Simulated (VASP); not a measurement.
# NO on the (1 1 0) face of CdTe, part 2 of 3

Wanted: the adsorption energy and geometry of NO on the (1 1 0) face of CdTe. The molecule starts over a top site, flat. The start is a cell from a database of measured crystal structures.

VASP 6.6.1, plane waves and PAW; the level of theory is named at each step.

So far. Step 4 (The free molecule): The run ended after 3 ionic steps, 0.007 eV below its first step, once the forces on the free atoms met EDIFFG = -0.03. Step 4 (The free molecule): Energy at zero smearing: -12.30676 eV.

The database entry behind the starting cell differs from later determinations by our own check (an axis about 1.1 % short against later determinations), so it need not match the best structure at ambient conditions.

## Step 6: Going on with the relaxation

The relaxation goes on from its last finished geometry.

Contents of INCAR:

```
SYSTEM = Cd6Te6NO
PREC = Normal
ENCUT = 400
EDIFF = 1E-05
NELM = 120
ISMEAR = 0
SIGMA = 0.05
LREAL = Auto
ALGO = Fast
GGA = PE
IVDW = 12
NBANDS = 80
ISPIN = 2
MAGMOM = 0 0 0 0 0 0 0 0 0 0 0 0 0.6 0.6
LORBIT = 11
LWAVE = .FALSE.
LCHARG = .FALSE.
NCORE = 4
IBRION = 2
NSW = 70
ISIF = 2
EDIFFG = -0.05
POTIM = 0.25
MAXMIX = 40
IDIPOL = 3
LDIPOL = .TRUE.
DIPOL = 0.5 0.5 0.467
ISYM = 0
```

Contents of POSCAR:

```
Cd6Te6NO
1.0
    9.0651089348      0.0000000000      0.0000000000
    0.0000000000      6.4100000000      0.0000000000
    0.0000000000      0.0000000000     22.5325544674
Cd Te N O
6 6 1 1
Selective dynamics
Direct
    0.2500000000      0.5000000000      0.3328517400  F F F
    0.7500000000      0.5000000000      0.3328517400  F F F
    0.5019917970      0.0684345994      0.4470438775  T T T
    0.0004777135      0.0373191023      0.4424006488  T T T
    0.7524171034      0.4685235860      0.5107838283  T T T
    0.2593553869      0.4712526671      0.5101411845  T T T
    0.5000000000      0.2500000000      0.3328517400  F F F
    0.0000000000      0.2500000000      0.3328517400  F F F
    0.7448301791      0.7927469493      0.4283060288  T T T
    0.2580434895      0.7948329830      0.4270086227  T T T
    0.0064467084      0.2632760747      0.5488854334  T T T
    0.5057095219      0.2674351457      0.5576277681  T T T
    0.9833671566      0.2697891135      0.6791931558  T T T
    0.8776661756      0.3565513708      0.6970146968  T T T
```

Contents of KPOINTS:

```
Automatic mesh
0
Gamma
2 3 1
0 0 0
```

Potentials, in the order of the species: Cd, Te, N and O (PBE family, release 64).

Command:

```
mpirun -np 4 vasp_std
```

The job ended after 15 min (4 MPI ranks of AMD EPYC 7R43, shared host; peak memory 1.3 GiB; 60 min of CPU time).

The steps of the relaxation (22 of 27):

```csv
step,energy less that of the first step (eV),largest force (eV/Å)
1,0.0000,0.1582
2,-0.0011,0.3314
3,-0.0012,0.3509
5,-0.0033,0.2371
6,-0.0047,0.0774
7,-0.0048,0.0765
8,-0.0050,0.0724
10,-0.0060,0.2097
11,-0.0065,0.4616
12,-0.0065,0.4583
13,-0.0065,0.4516
15,-0.0072,0.3957
16,-0.0080,0.3235
17,-0.0089,0.1836
18,-0.0091,0.1274
20,-0.0093,0.1101
21,-0.0092,0.3104
22,-0.0094,0.2072
23,-0.0096,0.1815
25,-0.0107,0.1398
26,-0.0107,0.0856
27,-0.0108,0.0497
```

The atoms that moved most (Å):

```csv
atom,dx,dy,dz,length
Cd4,0.003,0.024,0.027,0.036
N13,0.000,0.001,0.030,0.030
Te12,-0.009,0.023,-0.013,0.028
Te11,0.003,0.020,0.014,0.025
Cd5,0.005,0.016,0.010,0.020
Cd6,-0.004,0.017,0.009,0.020
Te9,0.011,-0.001,-0.014,0.018
O14,-0.009,0.000,0.013,0.016
```

Final coordinates:

```xyz
14
Lattice="9.0651 0.0000 0.0000 0.0000 6.4100 0.0000 0.0000 0.0000 22.5326" Properties=species:S:1:pos:R:3
Cd    2.2663    3.2050    7.5000
Cd    6.7988    3.2050    7.5000
Cd    4.5503    0.4380   10.0820
Cd    0.0074    0.2633    9.9952
Cd    6.8253    3.0197   11.5193
Cd    2.3474    3.0380   11.5035
Te    4.5326    1.6025    7.5000
Te    0.0000    1.6025    7.5000
Te    6.7629    5.0807    9.6364
Te    2.3296    5.0930    9.6244
Te    0.0615    1.7075   12.3819
Te    4.5749    1.7372   12.5516
N     8.9139    1.7301   15.3343
O     7.9474    2.2860   15.7183
```

This step gave:

```yaml
electronic_cycles: 167
electrons: 119
free_energy_toten: -41.73 eV
energy_at_zero_smearing: -41.73 eV
fermi_energy: -1.616 eV
moment_of_the_cell_from_the_last_line_of_the_log: 0.9974 μB
dipole_moment: 0, 0, 0.2414 e·Å
gap_on_the_k_mesh: 0.1118 eV
least_direct_gap_on_the_k_mesh: 0.1196 eV
```

Spin moment in the PAW sphere by atom:

```csv
atom,spin moment in the PAW sphere (μB)
Cd1,0.001
Cd2,0.001
Cd3,0.000
Cd4,0.001
Cd5,0.000
Cd6,0.001
Te7,0.001
Te8,-0.001
Te9,0.000
Te10,0.000
Te11,-0.005
Te12,0.001
N13,0.422
O14,0.268
```

The run ended after 27 ionic steps, 0.011 eV below its first step, once the forces on the free atoms met EDIFFG = -0.05.

## Step 7: Potential and states with the molecule

A static run like the clean slab's shows how the vacuum level shifts, by charge transfer, by any dipole of the adsorbate and by the slab's own rearrangement.

Contents of INCAR:

```
SYSTEM = Cd6Te6NO
PREC = Normal
ENCUT = 400
EDIFF = 1E-06
NELM = 120
ISMEAR = 0
SIGMA = 0.05
LREAL = Auto
ALGO = Fast
GGA = PE
IVDW = 12
NBANDS = 98
ISPIN = 2
MAGMOM = 0 0 0 0 0 0 0 0 0 0 0 0 0.6 0.6
LORBIT = 11
LWAVE = .FALSE.
LCHARG = .TRUE.
NCORE = 4
IDIPOL = 3
LDIPOL = .TRUE.
DIPOL = 0.5 0.5 0.47
LVHAR = .TRUE.
LVACPOTAV = .TRUE.
NEDOS = 1500
```

Contents of POSCAR:

```
Cd6Te6NO
1.0
    9.0651089348      0.0000000000      0.0000000000
    0.0000000000      6.4100000000      0.0000000000
    0.0000000000      0.0000000000     22.5325544674
Cd Te N O
6 6 1 1
Direct
    0.2500000000      0.5000000000      0.3328517400
    0.7500000000      0.5000000000      0.3328517400
    0.5019629205      0.0683259533      0.4474396648
    0.0008136558      0.0410779328      0.4435895657
    0.7529169497      0.4710931432      0.5112273999
    0.2589493359      0.4739462176      0.5105261340
    0.5000000000      0.2500000000      0.3328517400
    0.0000000000      0.2500000000      0.3328517400
    0.7460398354      0.7926282229      0.4276643228
    0.2569873079      0.7945423392      0.4271310523
    0.0067803418      0.2663849002      0.5495105696
    0.5046665294      0.2710181982      0.5570422332
    0.9833210502      0.2699061973      0.6805399397
    0.8767004973      0.3566240109      0.6975822036
```

KPOINTS is that of step 6.

Command:

```
mpirun -np 4 vasp_std
```

It took 3.6 min on 4 MPI ranks; peak memory 1.2 GiB.

This step gave:

```yaml
electronic_cycles: 30
fermi_energy: -1.619 eV
moment_of_the_cell_from_the_last_line_of_the_log: 0.9969 μB
dipole_moment: 0, 0, 0.2421 e·Å
vacuum_levels: 2.825, 2.07 eV
ionisation_potentials_of_the_upper_and_lower_face: 4.513, 3.758 eV
electron_affinities_of_the_upper_and_lower_face: 4.401, 3.646 eV
gap_on_the_k_mesh: 0.1121 eV
least_direct_gap_on_the_k_mesh: 0.1199 eV
```

The density of states has structure finer than the step of the table below, so its rows give means over 1 eV, whole bins alone (the curve runs from -12.0 to 8.11 eV). Peaks (eV: height): total up -11.4: 18.9, -9.2: 92.8, -8.7: 18.9, -7.8: 19.7; total down -11.4: 18.9, -9.2: 92.7, -8.7: 18.8, -1.6: 17.3; Cd s up -4.9: 2.70, -4.3: 2.15, 1.8: 1.58, 2.1: 2.05; Cd s down -4.9: 2.65, -4.3: 2.15, -4.1: 1.33, 2.1: 1.80; Cd p up 4.2: 1.24, 5.1: 1.26, 5.3: 1.17, 5.8: 1.37.

The density of states by energy, zero at the valence-band top; means over each step; 7 of 19 lines; values in states/eV/cell:

```csv
energy (eV),total up,total down,Cd s up,Cd s down,Cd p up,Cd p down,Cd d up
-11,3.35,3.58,0.0388,0.0371,0.0342,0.0310,0.438
-10,0,0,0,0,0,0,0
-9,30.0,30.0,0.0360,0.0361,0.0156,0.0157,27.4
-8,2.05,1.03,0.00146,0.00139,7.1e-4,6.4e-4,0.0561
-7,1.00,1.34,0.00175,0.00109,4.5e-4,2.3e-4,0.00456
-6,0,0.654,0,0.00173,0,3.5e-4,0
-5,2.99,2.99,0.651,0.650,0.0352,0.0353,0.0625
-4,2.49,2.49,0.489,0.489,0.0354,0.0354,0.0611
-3,4.23,4.22,0.138,0.138,0.260,0.260,0.101
-2,7.66,7.63,0.0530,0.0532,0.390,0.391,0.239
-1,0.631,0.669,8.6e-4,0.00107,0.0288,0.0300,0.0328
0,2.24,0.239,0.0523,0.0374,0.0187,0.00938,0.00520
1,2.55,3.57,0.379,0.401,0.160,0.169,0.0334
2,4.63,5.53,0.600,0.586,0.261,0.260,0.0810
3,3.40,3.41,0.187,0.189,0.320,0.319,0.0437
4,6.87,6.82,0.119,0.120,0.583,0.589,0.103
5,7.94,7.95,0.0644,0.0651,0.565,0.562,0.114
6,10.2,10.1,0.0525,0.0527,0.553,0.550,0.145
7,1.11,1.35,0.00470,0.00471,0.0382,0.0455,0.0131
```

Zero at the Fermi level. Planar average of the electrostatic potential against height:

height (Å), planar average of the electrostatic potential (eV) and a bar from the least value:
```
        0       3.69 ############################
        1       3.69 ############################
        2       3.69 ############################
        3       3.69 ############################
        4       3.69 ############################
        5       3.64 ############################
        6       3.03 ##########################
        7      -4.26 ######
        8      -4.43 #####
        9      -2.15 ############
       10      -6.35 
       11      -0.61 ################
       12      -4.62 #####
       13      -1.75 #############
       14       3.78 ############################
       15       3.20 ###########################
       16       3.20 ###########################
       17       4.42 ##############################
       18       4.44 ##############################
       19       4.44 ##############################
       20       4.44 ##############################
       21       4.44 ##############################
       22       3.84 ############################
```

Density of states in the PAW spheres, an atom over height of the layer and energy from the Fermi level.

Ten even steps from '0' (0.00 states/eV) to '9' (3.31 states/eV), each cell a mean:
```
000000022
000000022
000000000
000000000
000000000
210002100
120003300
120003300
120001200
010001100
000000000
000000000
010010100
000000000
111200000
000000000
000000000
000000000
000000045
000000032
000000000
000000059
```
Columns: height of the layer (Å) from 7.5 to 15.7 (not evenly spaced); rows upwards: energy from the Fermi level (eV) from -7.9 to 0.5.

Force by atom:

```csv
atom,x (eV/Å),y (eV/Å),z (eV/Å),size
Cd1,-0.009,-0.213,0.550,0.590
Cd2,0.005,-0.212,0.548,0.587
Cd3,0.002,-0.007,0.008,0.011
Cd4,0.002,0.043,0.023,0.049
Cd5,0.007,0.037,0.003,0.038
Cd6,-0.008,0.044,0.021,0.049
Te7,0.017,0.077,-0.579,0.585
Te8,0.011,0.160,-0.657,0.676
Te9,0.005,0.016,0.007,0.019
Te10,-0.007,0.016,-0.007,0.019
Te11,-0.011,0.027,0.033,0.044
Te12,0.009,0.009,-0.017,0.021
N13,0.009,-0.005,0.030,0.032
O14,-0.031,0.007,0.038,0.050
```

Spin density in the cb plane at fractional x = 0.000, with atoms of Cd and Te and N within 0.2 Å of it.

Ten even steps from '0' (-0.02 × 1e-1 e/Å³) to '9' (9.65 × 1e-1 e/Å³), each cell a mean:
```
00000000000000000000000000000000000000000000
00000000000000000000000000000000000000000000
00000000000000000000000000000000000000000000
00000000000000000000000000000000000000000000
00000000000000000000000000000000000000000000
00000000000000000000000000000000000000000000
00000000000000000000000000000000000000000000
00000000000000000000000000000000000000000000
00000000000000000000000000000000000000000000
00000000000000000000000000000000000000000000
00000000000000000000000242000000000000000000
00000000000000000000000394000000000000000000
00000000000000000000000031000000000000000000
00000000000000000000000132000000000000000000
00000000000000000000000010000000000000000000
00000000000000000000000000000000000000000000
00000000000000000000000000000000000000000000
```
Columns run along c (16.0 Å, from fractional 0.29 to 1.00 of the cell), rows up along b (6.4 Å). Atoms in or near the plane, at fractional coordinates: Cd at (0.44, 0.04), Te at (0.33, 0.25), Te at (0.55, 0.27), N at (0.68, 0.27).

Electrostatic potential energy in the cb plane at fractional x = 0.000, with atoms of Cd and Te and N within 0.2 Å of it. With pseudopotentials it is smooth inside the atoms' cores, unlike the true potential.

Ten even steps from '0' (-62 eV) to '9' (3 eV), each cell a mean:
```
99999998777789999999999999999999999999999999
99999999877889999999999999999999999999999999
99999999999999999999999999999999999999999999
99999999999999999999999999999999999999999999
99999999999999999999999999999999999999999999
99999999999999999999999999999999999999999999
99999999999999999999999999999999999999999999
99999999999999999999999999999999999999999999
99999999999999999999999999999999999999999999
98878999999999876789999999999999999999999999
86213799999998620158999867999999999999999999
72000489999998300017998412799999999999999999
60000289999998200017998321799999999999999999
72000488887888400038999746899999999999999999
96223788777788853479999999999999999999999999
99888987766778988899999999999999999999999999
99999997766778999999999999999999999999999999
```
Columns run along c (16.0 Å, from fractional 0.29 to 1.00 of the cell; values clipped at the 3rd and 97th percentile), rows up along b (6.4 Å). Atoms in or near the plane, at fractional coordinates: Cd at (0.44, 0.04), Te at (0.33, 0.25), Te at (0.55, 0.27), N at (0.68, 0.27).

Valence density in the cb plane at fractional x = 0.000, with atoms of Cd and Te and N within 0.2 Å of it. It is the smooth field of the valence electrons, not physical close to the nuclei.

Ten steps, logarithmic in the rise over the least value, from '0' (-0.3 e/Å³) to '9' (7.8 e/Å³), each cell a mean:
```
33333344688754333333333333333333333333333333
33333334455543333333333333333333333333333333
33333333444433333333333333333333333333333333
33333333333333333333333333333333333333333333
33333333333333333333333333333333333333333333
33333333333333333333333333333333333333333333
33333333333333333333333333333333333333333333
33333333333333333333333333333333333333333333
34444433333333444443333333333333333333333333
44444443333334445444333444433333333333333333
45555443333344554554444566443333333333333333
45434544333344542454445787543333333333333333
55304544444444541355445787543333333333333333
55434544455544554454444676543333333333333333
45555545688654555544334454433333333333333333
44444445899864444443333333333333333333333333
34444445899864444333333333333333333333333333
```
Columns run along c (16.0 Å, from fractional 0.29 to 1.00 of the cell), rows up along b (6.4 Å). Atoms in or near the plane, at fractional coordinates: Cd at (0.44, 0.04), Te at (0.33, 0.25), Te at (0.55, 0.27), N at (0.68, 0.27).

The gap is much smaller than the clean slab's, so one or both edges are likely levels of the molecule, not of the slab.

The map of layer states is cut here 0.5 eV above the Fermi level, so it leaves out the states above that.

At the end the adsorbate's closest contact with the slab is N-Te at 2.96 Å, nearly straight above the slab's atom, and its lowest atom lies 2.78 Å above the highest atom of the slab.

The vacuum level lies 4.51 eV above the highest filled level at the upper face; the two faces differ by 0.76 eV, the step that the slab's dipole of 0.242 e·Å makes.

VASP counts the dipole in electrons times Å, so a positive number points the physical dipole along −c.

The program found no field-free point at its default tolerance, but its printed level agrees with the flat part of the planar average.

## Step 8: Putting the energies together

This step: slab, PBE + D3(BJ); plane waves and PAW (VASP 6.6.1).

This step runs nothing: it gathers the runs above.

Numbers from this step:

```
adsorption energy                                        : -0.09145 eV
highest filled level below the vacuum, with the molecule : 4.513 eV
shortest molecule-surface distance                       : 2.960 Å
nearest pair                                             : N-Te
change of that level's depth                             : -0.6163 eV
ionisation potential at the upper face                   : 5.129 eV
```

Adsorption energy = -41.730 eV (slab with the molecule) less -29.331 eV (clean slab) less -12.307 eV (free molecule), all at zero smearing; the cell's area is 58.1 Å².

## Step 9: Other level, slab with the molecule, functional PBE, disp none

This step: PBE, spin-polarised, with small moments to start from; plane waves and PAW (Cd, Te, N, O) (VASP 6.6.1).

To see how far the binding hangs on the functional, the three energies are taken again at other levels, on the geometries at hand.

Contents of INCAR:

```
SYSTEM = Cd6Te6NO
PREC = Normal
ENCUT = 400
EDIFF = 1E-05
NELM = 120
ISMEAR = 0
SIGMA = 0.05
LREAL = Auto
ALGO = Fast
GGA = PE
NBANDS = 80
ISPIN = 2
MAGMOM = 0 0 0 0 0 0 0 0 0 0 0 0 0.6 0.6
LORBIT = 11
LWAVE = .FALSE.
LCHARG = .FALSE.
NCORE = 4
IDIPOL = 3
LDIPOL = .TRUE.
DIPOL = 0.5 0.5 0.47
ISYM = 0
```

POSCAR is that of step 7.

KPOINTS is that of step 7.

Command:

```
mpirun -np 4 vasp_std
```

Wall time 3.2 min (4 MPI ranks); peak memory 1.1 GiB; 13 min of CPU time.

This step gave:

- electronic cycles: 37
- free energy (TOTEN): -38.88 eV
- energy at zero smearing: -38.88 eV
- moment of the cell, from the last line of the log: 0.9968 μB
- dipole moment: 0, 0, 0.2422 e·Å

Force by atom:

```csv
atom,x (eV/Å),y (eV/Å),z (eV/Å),size
Cd1,-0.008,-0.218,0.464,0.513
Cd2,0.005,-0.217,0.462,0.511
Cd3,0.002,-0.015,0.023,0.028
Cd4,0.002,0.036,0.032,0.049
Cd5,0.003,0.037,0.073,0.082
Cd6,-0.005,0.042,0.095,0.104
Te7,0.017,0.083,-0.689,0.694
Te8,0.011,0.164,-0.768,0.785
Te9,0.006,0.020,-0.002,0.021
Te10,-0.008,0.019,-0.017,0.027
Te11,-0.008,0.032,0.126,0.131
Te12,0.004,0.015,0.084,0.085
N13,0.010,-0.007,0.056,0.057
O14,-0.030,0.008,0.060,0.068
```

Energy at zero smearing: -38.8774 eV, to be combined with the other two runs at this level.

## Step 10: Other level, clean slab, functional PBE

This step: PBE; plane waves and PAW (Cd, Te) (VASP 6.6.1).

System of this step: CdTe. The cell holds 12 atoms: 6 Cd and 6 Te. Cell: a = 9.065 Å, b = 6.410 Å, c = 22.533 Å, α = 90.0°, β = 90.0°, γ = 90.0°. It derives from CdTe. Vacuum lies along c.

Contents of INCAR:

```
SYSTEM = CdTe
PREC = Normal
ENCUT = 400
EDIFF = 1E-05
NELM = 120
ISMEAR = 0
SIGMA = 0.05
LREAL = Auto
ALGO = Fast
GGA = PE
NBANDS = 66
LORBIT = 11
LWAVE = .FALSE.
LCHARG = .FALSE.
NCORE = 4
IDIPOL = 3
LDIPOL = .TRUE.
DIPOL = 0.5 0.5 0.434
```

Contents of POSCAR:

```
CdTe
1.0
    9.0651089348      0.0000000000      0.0000000000
    0.0000000000      6.4100000000      0.0000000000
    0.0000000000      0.0000000000     22.5325544674
Cd Te
6 6
Direct
    0.2500000000      0.5000000000      0.3328517400
    0.7500000000      0.5000000000      0.3328517400
    0.5000000000      0.0615503203      0.4471454154
    0.0000000000      0.0615503203      0.4471454154
    0.7500000000      0.4805721125      0.5104883889
    0.2500000000      0.4805721125      0.5104883889
    0.5000000000      0.2500000000      0.3328517400
    0.0000000000      0.2500000000      0.3328517400
    0.7500000000      0.8000211988      0.4265415704
    0.2500000000      0.8000211988      0.4265415704
    0.0000000000      0.2778943619      0.5543556737
    0.5000000000      0.2778943619      0.5543556737
```

KPOINTS is that of step 9.

The projector-augmented-wave data sets are Cd and Te (PBE family, release 64).

Command:

```
mpirun -np 4 vasp_std
```

Run time: 54 s. Hardware: 4 MPI ranks; peak memory 0.82 GiB; 3.5 min of CPU time.

This step gave:

| Item | Value |
| --- | --- |
| electronic cycles | 20 |
| electrons | 108 |
| free energy (TOTEN) | -26.58 eV |
| Fermi energy | -2.397 eV |
| dipole moment | 0, 0, 0.1160 e·Å |
| gap on the k-mesh | 1.158 eV |
| least direct gap on the k-mesh | 1.158 eV |

Force by atom:

```csv
atom,x (eV/Å),y (eV/Å),z (eV/Å),size
Cd1,0.000,-0.192,0.475,0.513
Cd2,0.000,-0.192,0.475,0.513
Cd3,0.000,-0.003,0.004,0.005
Cd4,0.000,-0.003,0.004,0.005
Cd5,0.000,0.011,0.083,0.084
Cd6,0.000,0.011,0.083,0.084
Te7,0.000,0.156,-0.684,0.702
Te8,0.000,0.156,-0.684,0.702
Te9,0.000,0.004,-0.004,0.005
Te10,0.000,0.004,-0.004,0.005
Te11,0.000,0.025,0.126,0.128
Te12,0.000,0.025,0.126,0.128
```

Energy at zero smearing: -26.5782 eV, to be combined with the other two runs at this level.

## Step 11: Other level, free molecule, functional PBE

This step: PBE, spin-polarised, with small moments to start from; plane waves and PAW (N, O) (VASP 6.6.1).

System of this step: NO. The cell holds 2 atoms: 1 N and 1 O. Its edges and angles: a = 12.000 Å, b = 12.500 Å, c = 13.000 Å, α = 90.0°, β = 90.0°, γ = 90.0°. Vacuum lies along a, b and c.

Contents of INCAR:

```
SYSTEM = NO
PREC = Normal
ENCUT = 400
EDIFF = 1E-05
NELM = 120
ISMEAR = 0
SIGMA = 0.01
LREAL = Auto
ALGO = Fast
GGA = PE
NBANDS = 12
ISPIN = 2
MAGMOM = 0.6 0.6
LORBIT = 11
LWAVE = .FALSE.
LCHARG = .FALSE.
NCORE = 4
ISYM = 0
```

Contents of POSCAR:

```
NO
1.0
   12.0000000000      0.0000000000      0.0000000000
    0.0000000000     12.5000000000      0.0000000000
    0.0000000000      0.0000000000     13.0000000000
N O
1 1
Direct
    0.5407349886      0.4741652449      0.4999997835
    0.4592650114      0.5258347551      0.5000002165
```

Contents of KPOINTS:

```
Automatic mesh
0
Gamma
1 1 1
0 0 0
```

Potentials, in the order of the species: N and O (PBE family, release 64).

Command:

```
mpirun -np 4 vasp_gam
```

Wall time 30 s (4 MPI ranks); peak memory 0.96 GiB; 1.9 min of CPU time.

Numbers from this step:

- electronic cycles: 24
- electrons: 11
- free energy (TOTEN): -12.30 eV
- moment of the cell, from the last line of the log: 1.000 μB
- gap between the highest filled and lowest empty level: 0.2296 eV

Spin moment in the PAW sphere by atom:

```csv
atom,spin moment in the PAW sphere (μB)
N1,0.442
O2,0.262
```

Energy at zero smearing: -12.2976 eV, to be combined with the other two runs at this level.

(Part 2 of 3 ends here.)

[Lines on the potential files, build, host, timing and source positions are cut from VASP's logs without a mark.]

[Logs are printed without paths, hosts, clocks, repeated set-up lines and the standing remarks that a program may print on its own settings, such as how far it seeks lower states.]

[Hosts, paths, dates, database ids (printed as entryN), source tags and the programs' standing remarks are cut or masked in the printed files.]

[Runs that stopped without an error message from VASP are left out.]

[In band tables of VASP the shares of atoms and orbitals are scaled to a sum of 1 inside the atoms' spheres.]
